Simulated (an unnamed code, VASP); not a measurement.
# One calculation of TaTi3, two programs

INCAR

```
SYSTEM = TaTi3
PREC = Accurate ; ENCUT = 520
EDIFF = 1E-7 ; ISMEAR = 0
SIGMA = 0.1 ; LREAL = .FALSE.
LASPH = .TRUE. ; NELM = 100
ALGO = Normal ; ISIF = 2
LWAVE = .FALSE. ; LCHARG = .FALSE.
GGA = PS ; NBANDS = 32
```

File KPOINTS:

```
regular mesh
0
G
  14 14 14
  0 0 0
```

Contents of POSCAR:

```
TaTi3
1.0
   -1.9680168969      1.9680168969      4.4641963228
    1.9680168969     -1.9680168969      4.4641963228
    1.9680168969      1.9680168969     -4.4641963228
Ti Ta
3 1
Direct
    0.7500000000      0.2500000000      0.5000000000
    0.2500000000      0.7500000000      0.5000000000
    0.5000000000      0.5000000000      0.0000000000
    0.0000000000      0.0000000000      0.0000000000
```

Input for the unnamed code:

```yaml
crystal:
  lattice:
    - [-1.9680168969, 1.9680168969, 4.4641963228]
    - [1.9680168969, -1.9680168969, 4.4641963228]
    - [1.9680168969, 1.9680168969, -4.4641963228]
  atoms:
    - { symbol: Ti, position: [0.75, 0.25, 0.5] }
    - { symbol: Ti, position: [0.25, 0.75, 0.5] }
    - { symbol: Ti, position: [0.5, 0.5, 0.0] }
    - { symbol: Ta, position: [0.0, 0.0, 0.0] }
basis:
  ecutwfc: 420
kpoints:
  mp_grid: { grid: [14, 14, 14] }
hamiltonian:
  xc: pbesol
scf:
  occupations: { method: gaussian, width: 0.1 }
output:
  forces: true
  stress: true
  eigenvalues: true
```

Alike in both runs: task single point; functional PBEsol; k mesh 14 × 14 × 14; occupations gaussian, width 0.1 eV; no spin polarisation.

```csv
,VASP,unnamed code
version,VASP 6.6.1,unnamed code
potentials or method,"VASP PAW PBE potentials, release 64 (Ti_sv, Ta_pv), cutoff 520 eV","scalar-relativistic, plane waves, PAW"
valence electrons in the cell,47,49
```

|  | VASP | unnamed code | unnamed code less VASP |
| --- | --- | --- | --- |
| gap on the k mesh at the Fermi level (eV) | none | none | - |
| pressure (GPa) | -3.3 | -3.2 | +0.16 |
| traceless stress, the component that is largest in VASP (GPa) | -1.32 | -1.31 | +0.014 |

VASP's potentials were made for PBE, not for PBEsol. A gap of «none» marks a metal or a gap that the smearing closes. VASP's potentials hold 47 valence electrons a cell and the unnamed code's 49, so a difference there can come from the potentials and not from the codes.

Neither program's run includes spin-orbit coupling.
